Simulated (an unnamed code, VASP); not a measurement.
**HfS2: VASP beside the unnamed code**

Aim: how closely do two programs agree when they are given the same cell, functional and k mesh?

Calculated with the unnamed code; plane waves, with VASP 6.6.1 beside it; single point at PBE.

### Step 1. Set-up

The structure is trigonal, space group P-3m1 (No. 164). Conventional cell: a = 3.640 Å, b = 3.640 Å, c = 6.056 Å, α = 90.00°, β = 90.00°, γ = 120.00°. Hf has 6 S at 2.54 Å nearest. Nearest to S lie 3 Hf at 2.54 Å. Farther neighbours and most contacts between anions are not listed.

Structure file:

```cif
data_structure
_symmetry_space_group_name_H-M 'P 1'
_symmetry_Int_Tables_number 1
_cell_length_a 3.6397
_cell_length_b 3.6397
_cell_length_c 6.0556
_cell_angle_alpha 90.000
_cell_angle_beta 90.000
_cell_angle_gamma 120.000
_cell_volume 69.47
loop_
_atom_site_label
_atom_site_type_symbol
_atom_site_fract_x
_atom_site_fract_y
_atom_site_fract_z
_atom_site_occupancy
Hf1 Hf 0.00000 0.00000 0.00000 1
S2 S 0.33333 0.66667 0.23605 1
S3 S 0.66667 0.33333 0.76395 1
```

### Step 2. VASP: single point, PBE

A single point gives forces, pressure and levels at one fixed geometry, so differences don't come from the geometry; what else differs is listed under the comparison.

Lines of VASP's logs that name or quote its potential files are left out.

File INCAR:

```
SYSTEM = HfS2
PREC = Accurate
ENCUT = 340
EDIFF = 1E-08
NELM = 100
ISMEAR = 0
SIGMA = 0.05
LREAL = .FALSE.
ALGO = Normal
GGA = PE
NBANDS = 18
LASPH = .TRUE.
LORBIT = 11
LWAVE = .TRUE.
LCHARG = .FALSE.
KPAR = 4
```

File POSCAR:

```
HfS2
1.0
    3.6396641800      0.0000000000      0.0000000000
   -1.8198320900      3.1520416411      0.0000000000
    0.0000000000      0.0000000000      6.0555624700
Hf S
1 2
Direct
    0.0000000000      0.0000000000      0.0000000000
    0.3333333333      0.6666666667      0.2360479500
    0.6666666667      0.3333333333      0.7639520500
```

File KPOINTS:

```
Automatic mesh
0
Gamma
4 4 3
0 0 0
```

Potentials, in the order of the species: Hf_sv_GW and S_GW (PBE family, release 64).

Run with:

```
mpirun -np 4 vasp_std
```

Numbers of over 12 decimals in the logs are rounded to 6 here.

The program printed:

```text
[banner, memory and clock lines left out]
running    4 mpi-ranks, on    1 nodes
 distrk:  each k-point on    1 cores,    4 groups
 distr:  one band on    1 cores,    1 groups

 POSCAR found type information on POSCAR HfS
 POSCAR found :  2 types and       3 ions
 LDA part: xc-table for (Slater+PW92), standard interpolation
 POSCAR, INCAR and KPOINTS ok, starting setup
 FFT: planning ... GRIDC
 FFT: planning ... GRID_SOFT
 FFT: planning ... GRID
 WAVECAR not read
 entering main loop
       N       E                     dE             d eps       ncg     rms          rms(c)
DAV:   1     0.126578803534E+03    0.12658E+03   -0.94063E+03   324   0.861E+02
DAV:   2    -0.211189187359E+02   -0.14770E+03   -0.14599E+03   426   0.240E+02
DAV:   3    -0.282597464900E+02   -0.71408E+01   -0.71246E+01   440   0.579E+01
DAV:   4    -0.284869200000E+02   -0.22717E+00   -0.22710E+00   542   0.769E+00
DAV:   5    -0.284887451890E+02   -0.18252E-02   -0.18251E-02   440   0.684E-01    0.856E+01
DAV:   6    -0.257903722686E+02    0.26984E+01   -0.67115E+00   340   0.125E+01    0.630E+01
DAV:   7    -0.258849964184E+02   -0.94624E-01   -0.41215E+00   412   0.110E+01    0.746E+00
DAV:   8    -0.256344884227E+02    0.25051E+00   -0.11781E+00   382   0.546E+00    0.220E+00
DAV:   9    -0.256139320173E+02    0.20556E-01   -0.16344E-01   402   0.212E+00    0.721E+00
DAV:  10    -0.256112772875E+02    0.26547E-02   -0.27478E-02   426   0.893E-01    0.203E+00
DAV:  11    -0.256113637236E+02   -0.86436E-04   -0.13876E-03   428   0.222E-01    0.157E+00
DAV:  12    -0.256113291839E+02    0.34540E-04   -0.18080E-04   478   0.907E-02    0.401E-01
DAV:  13    -0.256113381492E+02   -0.89653E-05   -0.19897E-05   422   0.252E-02    0.150E-01
DAV:  14    -0.256113406180E+02   -0.24689E-05   -0.47254E-06   398   0.130E-02    0.608E-02
DAV:  15    -0.256113406213E+02   -0.32946E-08   -0.89540E-07   440   0.566E-03    0.338E-02
DAV:  16    -0.256113406842E+02   -0.62821E-07   -0.15944E-07   438   0.235E-03    0.182E-03
DAV:  17    -0.256113407024E+02   -0.18246E-07   -0.22659E-08   374   0.907E-04    0.248E-03
DAV:  18    -0.256113407192E+02   -0.16819E-07   -0.58602E-09   272   0.474E-04    0.413E-04
DAV:  19    -0.256113407128E+02    0.63892E-08   -0.56560E-10   216   0.168E-04
   1 F= -.25611341E+02 E0= -.25611341E+02  d E =-.271150E-35
 writing wavefunctions
```

Hardware: 4 MPI ranks of Intel Xeon Platinum 8259CL at 2.50GHz (Skylake/Cascade Lake), shared host.

From OUTCAR (step 2):

```text
ion  position               nearest neighbor table
   1  0.000  0.000  0.000-   2 2.54   3 2.54   2 2.54   3 2.54   3 2.54   2 2.54
   2  0.333  0.667  0.236-   1 2.54   1 2.54   1 2.54
   3  0.667  0.333  0.764-   1 2.54   1 2.54   1 2.54

  LATTYP: Found a hexagonal cell.
 ALAT       =     3.6396641800
 C/A-ratio  =     1.6637695596

 Subroutine GETGRP returns: Found 12 space group operations
 (whereof 12 operations were pure point group operations)

The static configuration has the point symmetry D_3d.

 Found      9 irreducible k-points:

   k-points           NKPTS =      9   k-points in BZ     NKDIM =      9   number of bands    NBANDS=     18

   dimension x,y,z NGX =    24 NGY =   24 NGZ =   36
   dimension x,y,z NGXF=    48 NGYF=   48 NGZF=   72

   ENCUT  =  340.0 eV  24.99 Ry    5.00 a.u.   5.47  5.47  9.10*2*pi/ulx,y,z

   NELECT =      24.0000    total number of electrons

 k-points in reciprocal lattice and weights: Automatic mesh
   0.00000000  0.00000000  0.00000000       0.021
   0.25000000 -0.00000000  0.00000000       0.125
   0.50000000 -0.00000000  0.00000000       0.062
   0.25000000  0.25000000  0.00000000       0.125
   0.00000000  0.00000000  0.33333333       0.042
   0.25000000 -0.00000000  0.33333333       0.125
   0.00000000  0.25000000  0.33333333       0.125
   0.50000000 -0.00000000  0.33333333       0.125
   0.25000000  0.25000000  0.33333333       0.250

 average (electrostatic) potential at core
       1 -87.7962       2 -89.5398       3 -89.5398

 E-fermi :   4.5560

 k-point     1 :       0.0000    0.0000    0.0000
  band No.  band energies     occupation
    ...
      8       1.3869      2.00000
      9       1.3869      2.00000
     10       4.0957      2.00000
     11       4.1225      2.00000
     12       4.1225      2.00000
     13       6.1425      0.00000
     14       6.1425      0.00000
     15       6.8255      0.00000
     16       9.6746      0.00000
     17       9.7152      0.00000
    ...

 k-point     2 :       0.2500   -0.0000    0.0000
  band No.  band energies     occupation
    ...
      8       0.9389      2.00000
      9       1.5656      2.00000
     10       1.6665      2.00000
     11       3.1691      2.00000
     12       3.7802      2.00000
     13       5.8322      0.00000
     14       7.3916      0.00000
     15       7.6716      0.00000
     16       9.5987      0.00000
     17       9.8609      0.00000
    ...

 k-point     3 :       0.5000   -0.0000    0.0000
  band No.  band energies     occupation
    ...
      8       1.3080      2.00000
      9       1.7015      2.00000
     10       1.7600      2.00000
     11       2.4100      2.00000
     12       2.9206      2.00000
     13       5.4590      0.00000
     14       8.1771      0.00000
     15       8.1869      0.00000
     16      10.5043      0.00000
     17      10.5934      0.00000
    ...

  Total        0.7609778      0.7609778      0.7894989      0.0000000      0.0000000      0.0000000
  in kB       17.5499077     17.5499077     18.2076697      0.0000000      0.0000000      0.0000000
  external PRESSURE =      17.7691617 kB  Pullay stress =       0.0000000 kB

  energy-cutoff  :      340.00
  volume of cell :       69.47
      direct lattice vectors                 reciprocal lattice vectors
     3.639664180  0.000000000  0.000000000     0.274750623  0.158627346  0.000000000
    -1.819832090  3.152041641  0.000000000     0.000000000  0.317254692  0.000000000
     0.000000000  0.000000000  6.055562470     0.000000000  0.000000000  0.165137426

 POSITION                                       TOTAL-FORCE (eV/Angst)
 -----------------------------------------------------------------------------------
      0.00000      0.00000      0.00000         0.000000      0.000000      0.000000
     -0.00000      2.10136      1.42940         0.000000     -0.000000      0.199911
      1.81983      1.05068      4.62616        -0.000000      0.000000     -0.199911
 -----------------------------------------------------------------------------------
    total drift:                               -0.000000     -0.000000      0.000000

  FREE ENERGIE OF THE ION-ELECTRON SYSTEM (eV)
  ---------------------------------------------------
  free  energy   TOTEN  =       -25.6113407128 eV

  energy  without entropy=      -25.6113407128  energy(sigma->0) =      -25.61134071

 total charge
# of ion       s       p       d       f       tot
--------------------------------------------------
    1        3.969   5.999   1.207   0.052  11.227
    2        1.326   2.404   0.030   0.000   3.759
    3        1.326   2.404   0.030   0.000   3.759
--------------------------------------------------
tot          6.622  10.806   1.266   0.052  18.746

[... 3 further parts left out ...]
```

The run ends at a pressure of 1.78 GPa, with forces up to 0.20 eV/Å.

### Step 3. The unnamed code: single point, PBE

The unnamed code runs on its default PAW (the set named soft_2) files.

The same cell, functional, mesh and smearing now go to the unnamed code, which takes its cutoff from its data sets.

File input.yaml:

```yaml
crystal:
  lattice:
    - [3.63966418, 0.0, 0.0]
    - [-1.81983209, 3.1520416411, 0.0]
    - [0.0, 0.0, 6.05556247]
  atoms:
    - { symbol: Hf, position: [0.0, 0.0, 0.0] }
    - { symbol: S, position: [0.3333333333, 0.6666666667, 0.23604795] }
    - { symbol: S, position: [0.6666666667, 0.3333333333, 0.76395205] }
hamiltonian:
  xc: pbe
  pseudopotentials: { kind: paw }
kpoints:
  mp_grid: { grid: [4, 4, 3] }
scf:
  occupations: { method: gaussian, width: 0.05 }
  n_extra_bands: 4
output:
  forces: true
  stress: true
  eigenvalues: true
```

Run with:

```
dft run input.yaml --threads 2 --pin off --max-ram 4608MiB --backend cpu --events-out ev --progress --plain --runs-dir out
```

The program printed:

```text
scf.n_extra_bands = 4 over 19 filled bands (N_el = 38.0): the run solves 23 bands
Engine: dft, aarch64-unknown-linux-gnu
Pseudopotentials: kind: paw
Pseudopotential: Hf, paw, valence charge 26, recommended cutoff 420 eV (normal), Hf.paw
Pseudopotential: S, paw, valence charge 6, recommended cutoff 420 eV (normal), S.paw
Functional definition: PBE
  parameter kappa = 0.804
  parameter beta = 0.066725
  exchange = pbe_x(kappa = kappa, mu = beta*pi^2/3)
  correlation = pbe_c(beta = beta)
Crystal: 3 atoms, lattice volume = 69.472 Å³
Basis set: ecut = 420 eV, 1317 PW (Γ), exchange–correlation on 50×50×90 points (8 copies of the dense FFT grid, shifted against one another)
Bands: 23, of which v1, the nominal top of the filled ones, is band 19 counted from 1 (18 counted from 0)
Symmetry: 12 space group operations
Space group: P-3m1 (ITA 164), of the structure as read, at distance tolerance 4.1e-5 Å
k-points: 9 of 48
Non-local potential: Hf, projectors of the file, l = 0: 3, l = 1: 2, l = 2: 2, l = 3: 3
Non-local potential: S, projectors of the file, l = 0: 2, l = 1: 2, l = 2: 2
PAW form: soft (Blöchl's): semilocal exchange-correlation on the pseudo side does not see the compensation charge
PAW one-centre angular grid: Hf, 590 points (default); XC on 64 Gauss nodes
PAW one-centre angular grid: S, 110 points (default); XC on 64 Gauss nodes
Initial density: superposition of atomic densities (neutral atoms: chi_scale 0, normalization atom), corrected by the library's trained network
Initial wavefunctions: pseudopotential atomic-orbital guess
Functional: x = pbe(κ = 0.804, μ = 0.219515), c = pbe(β = 0.066725)
SCF iter   1: F=—  HF=-17530.113743 eV  |F-HF|=—  |Δ(HF+E_count)|=         —  Δρ=1.82e-3  dr2=2.64e-3  ethr=1.77e-3  ⟨swp⟩=5.6  Hψ=866  notcnv=0
preconditioner: auto → Resta (q_TF=auto, 2.467 Å⁻¹)  ε∞=5.3  [insulator: Δε(μ)=1.261 eV  Ē_g=11.715 eV  σ=0.050 eV  W_gap=1.00  n_scr=22 (ndim 8)  ℏωp=24.4 eV  f_vac=0.109  D(μ)=0.00/eV (n_scr^D=0)  ε∞_Penn≈5.3]
SCF iter   2: F=—  HF=-17530.112751 eV  |F-HF|=—  |Δ(HF+E_count)|=   9.93e-4  Δρ=9.60e-4  dr2=4.63e-4  ethr=6.94e-6  ⟨swp⟩=2.3  Hψ=461  notcnv=0
SCF iter   3: F=—  HF=-17530.113042 eV  |F-HF|=—  |Δ(HF+E_count)|=   2.92e-4  Δρ=3.28e-4  dr2=6.88e-5  ethr=1.22e-6  ⟨swp⟩=2.0  Hψ=334  notcnv=0
SCF iter   4: F=—  HF=-17530.113068 eV  |F-HF|=—  |Δ(HF+E_count)|=   2.53e-5  Δρ=1.18e-4  dr2=8.63e-6  ethr=1.81e-7  ⟨swp⟩=2.0  Hψ=344  notcnv=0
SCF iter   5: F=—  HF=-17530.113069 eV  |F-HF|=—  |Δ(HF+E_count)|=   1.53e-6  Δρ=5.83e-5  dr2=2.92e-6  ethr=2.27e-8  ⟨swp⟩=2.0  Hψ=366  notcnv=0
SCF iter   6: F=—  HF=-17530.113073 eV  |F-HF|=—  |Δ(HF+E_count)|=   3.83e-6  Δρ=1.45e-5  dr2=2.01e-7  ethr=7.68e-9  ⟨swp⟩=2.0  Hψ=342  notcnv=0
SCF iter   7: F=-17530.113073 eV  HF=-17530.113073 eV  |F-HF|=1.78e-8  |Δ(HF+E_count)|=   4.59e-7  Δρ=2.92e-6  dr2=1.23e-8  ethr=2.63e-10  ⟨swp⟩=6.0  Hψ=883  notcnv=0
SCF 1 converged in 7 iterations: F = -17530.113073 eV  dr2 = 1.23e-8
  greatest PAW one-centre occupation: 0.999 electrons in one spin orbital (limit 2), on the Hf atom at site 0 (counted from 0), in its partial waves of l = 0
SCF converged after 7 iterations
Free energy (F): -17530.113073 eV
Harris-Foulkes:  -17530.113073 eV  (|F-HF|=1.78e-8)
Internal energy: -17530.113073 eV  (E = F + TS)
E sigma→0 (E₀):  -17530.113073 eV
Fermi energy:    9.022968 eV
--- Per-component energies (eV) ---
  E_band       = -230.412809
  E_kinetic    = 634.704418
  E_local      = -8467.453797  (includes V_loc(G=0)·N_el)
  E_nonlocal   = -1186.903715
  E_hartree    = 3907.412203
  E_xc         = -494.188533
  E_vxc        = -440.893928  (∫ρ·V_xc dr)
  E_paw        = -8127.379217  (= ΣΔE_a)
  E_vpaw       = 1415.304453  (= ΣTr[D̂ρ^β])
  E_aug_tail   = 0.000002  (compensation charges beyond the density's cutoff)
  E_ewald      = -3796.304433
  E_smearing   = -0.000000  (= −TS)
  E_closure    = -0.000000  (closes the sum)
  Σ components = -17530.113073   (vs F -17530.113073, Δ=0.00e0)
--- Forces (eV/Å), atoms counted from 1 ---
  atom   1  Hf     0.00000000     0.00000000     0.00000000
  atom   2  S      0.00000000    -0.00000000     0.19651781
  atom   3  S     -0.00000000     0.00000000    -0.19651781
  max |Σ_I F_I| component: 3.70e-17 eV/Å
--- Stress (GPa, compression-positive) ---
        2.210701       0.000000       0.000000
        0.000000       2.210701       0.000000
        0.000000       0.000000       2.258586
  P = ⅓ Tr σ = 2.2267 GPa (22.267 kbar)
--- Band table (eV; the first three rows and the last of 9) ---
  k-point 0: bands = [... 15 lower, 5.6622, 8.3793, 8.4057, 8.4057, 10.4243, 10.4243, 11.1070, 13.9470]
  k-point 1: bands = [... 15 lower, 5.6813, 7.2636, 8.3388, 8.3388, 10.4022, 10.4022, 11.3282, 14.2266]
  k-point 2: bands = [... 15 lower, 5.8470, 5.9431, 7.4502, 8.0594, 10.1119, 11.6750, 11.9546, 13.8794]
  k-point 8: bands = [... 15 lower, 5.6910, 6.2211, 6.4509, 7.2007, 10.9897, 11.4218, 12.4511, 13.8213]
```

Wall time 1.3 s (2 threads of Arm Neoverse N1, shared host); peak memory 0.31 GiB.

The column dr2 measures how far the density is from self-consistency, as an energy; F and HF (Harris–Foulkes) agree once it is small.

The run ends at a pressure of 2.23 GPa, with forces up to 0.20 eV/Å.

### Step 4. Differences

Known differences besides the PAW data sets themselves: the data sets hold 38 valence electrons in the unnamed code (default PAW (the set named soft_2) files) and 24 in VASP; the cutoff is 420 eV in the unnamed code and 340 eV in VASP. Total energies have different zeros and are not compared.

The two programs side by side:

```csv
quantity,unnamed code,VASP,difference
gap on the k mesh (eV),1.237,1.242,-0.005
```

Forces (eV/Å; atoms numbered as in POSCAR):

```
atom       unnamed x, y, z          VASP x, y, z
 Hf1   0.000, 0.000, 0.000   0.000, 0.000, 0.000
  S2   0.000, 0.000, 0.197   0.000, 0.000, 0.200
  S3  0.000, 0.000, -0.197  0.000, 0.000, -0.200
```

The forces differ by 1.6 meV/Å r.m.s., which is 1.7 % of the r.m.s. force of 0.09 eV/Å (both taken over all components).

### Step 5. Results

| Quantity | Value |
| --- | --- |
| r.m.s. force difference (single point, PBE) | 1.6 meV/Å |

**Reading.** The r.m.s. force difference is 1.6 meV/Å (single point, PBE), within the 12 meV/Å picked in this series as the mark of a large difference. Differences of this kind measure data sets and numerical settings, not the functional's error against experiment.

[Lines on the potential files, build, host, timing and source positions are cut from VASP's logs without a mark.]

[Logs are printed without paths, hosts, clocks, repeated set-up lines and the standing remarks that a program may print on its own settings, such as how far it seeks lower states.]

[Hosts, paths, dates, database ids (printed as entryN), source tags and the programs' standing remarks are cut or masked in the printed files.]
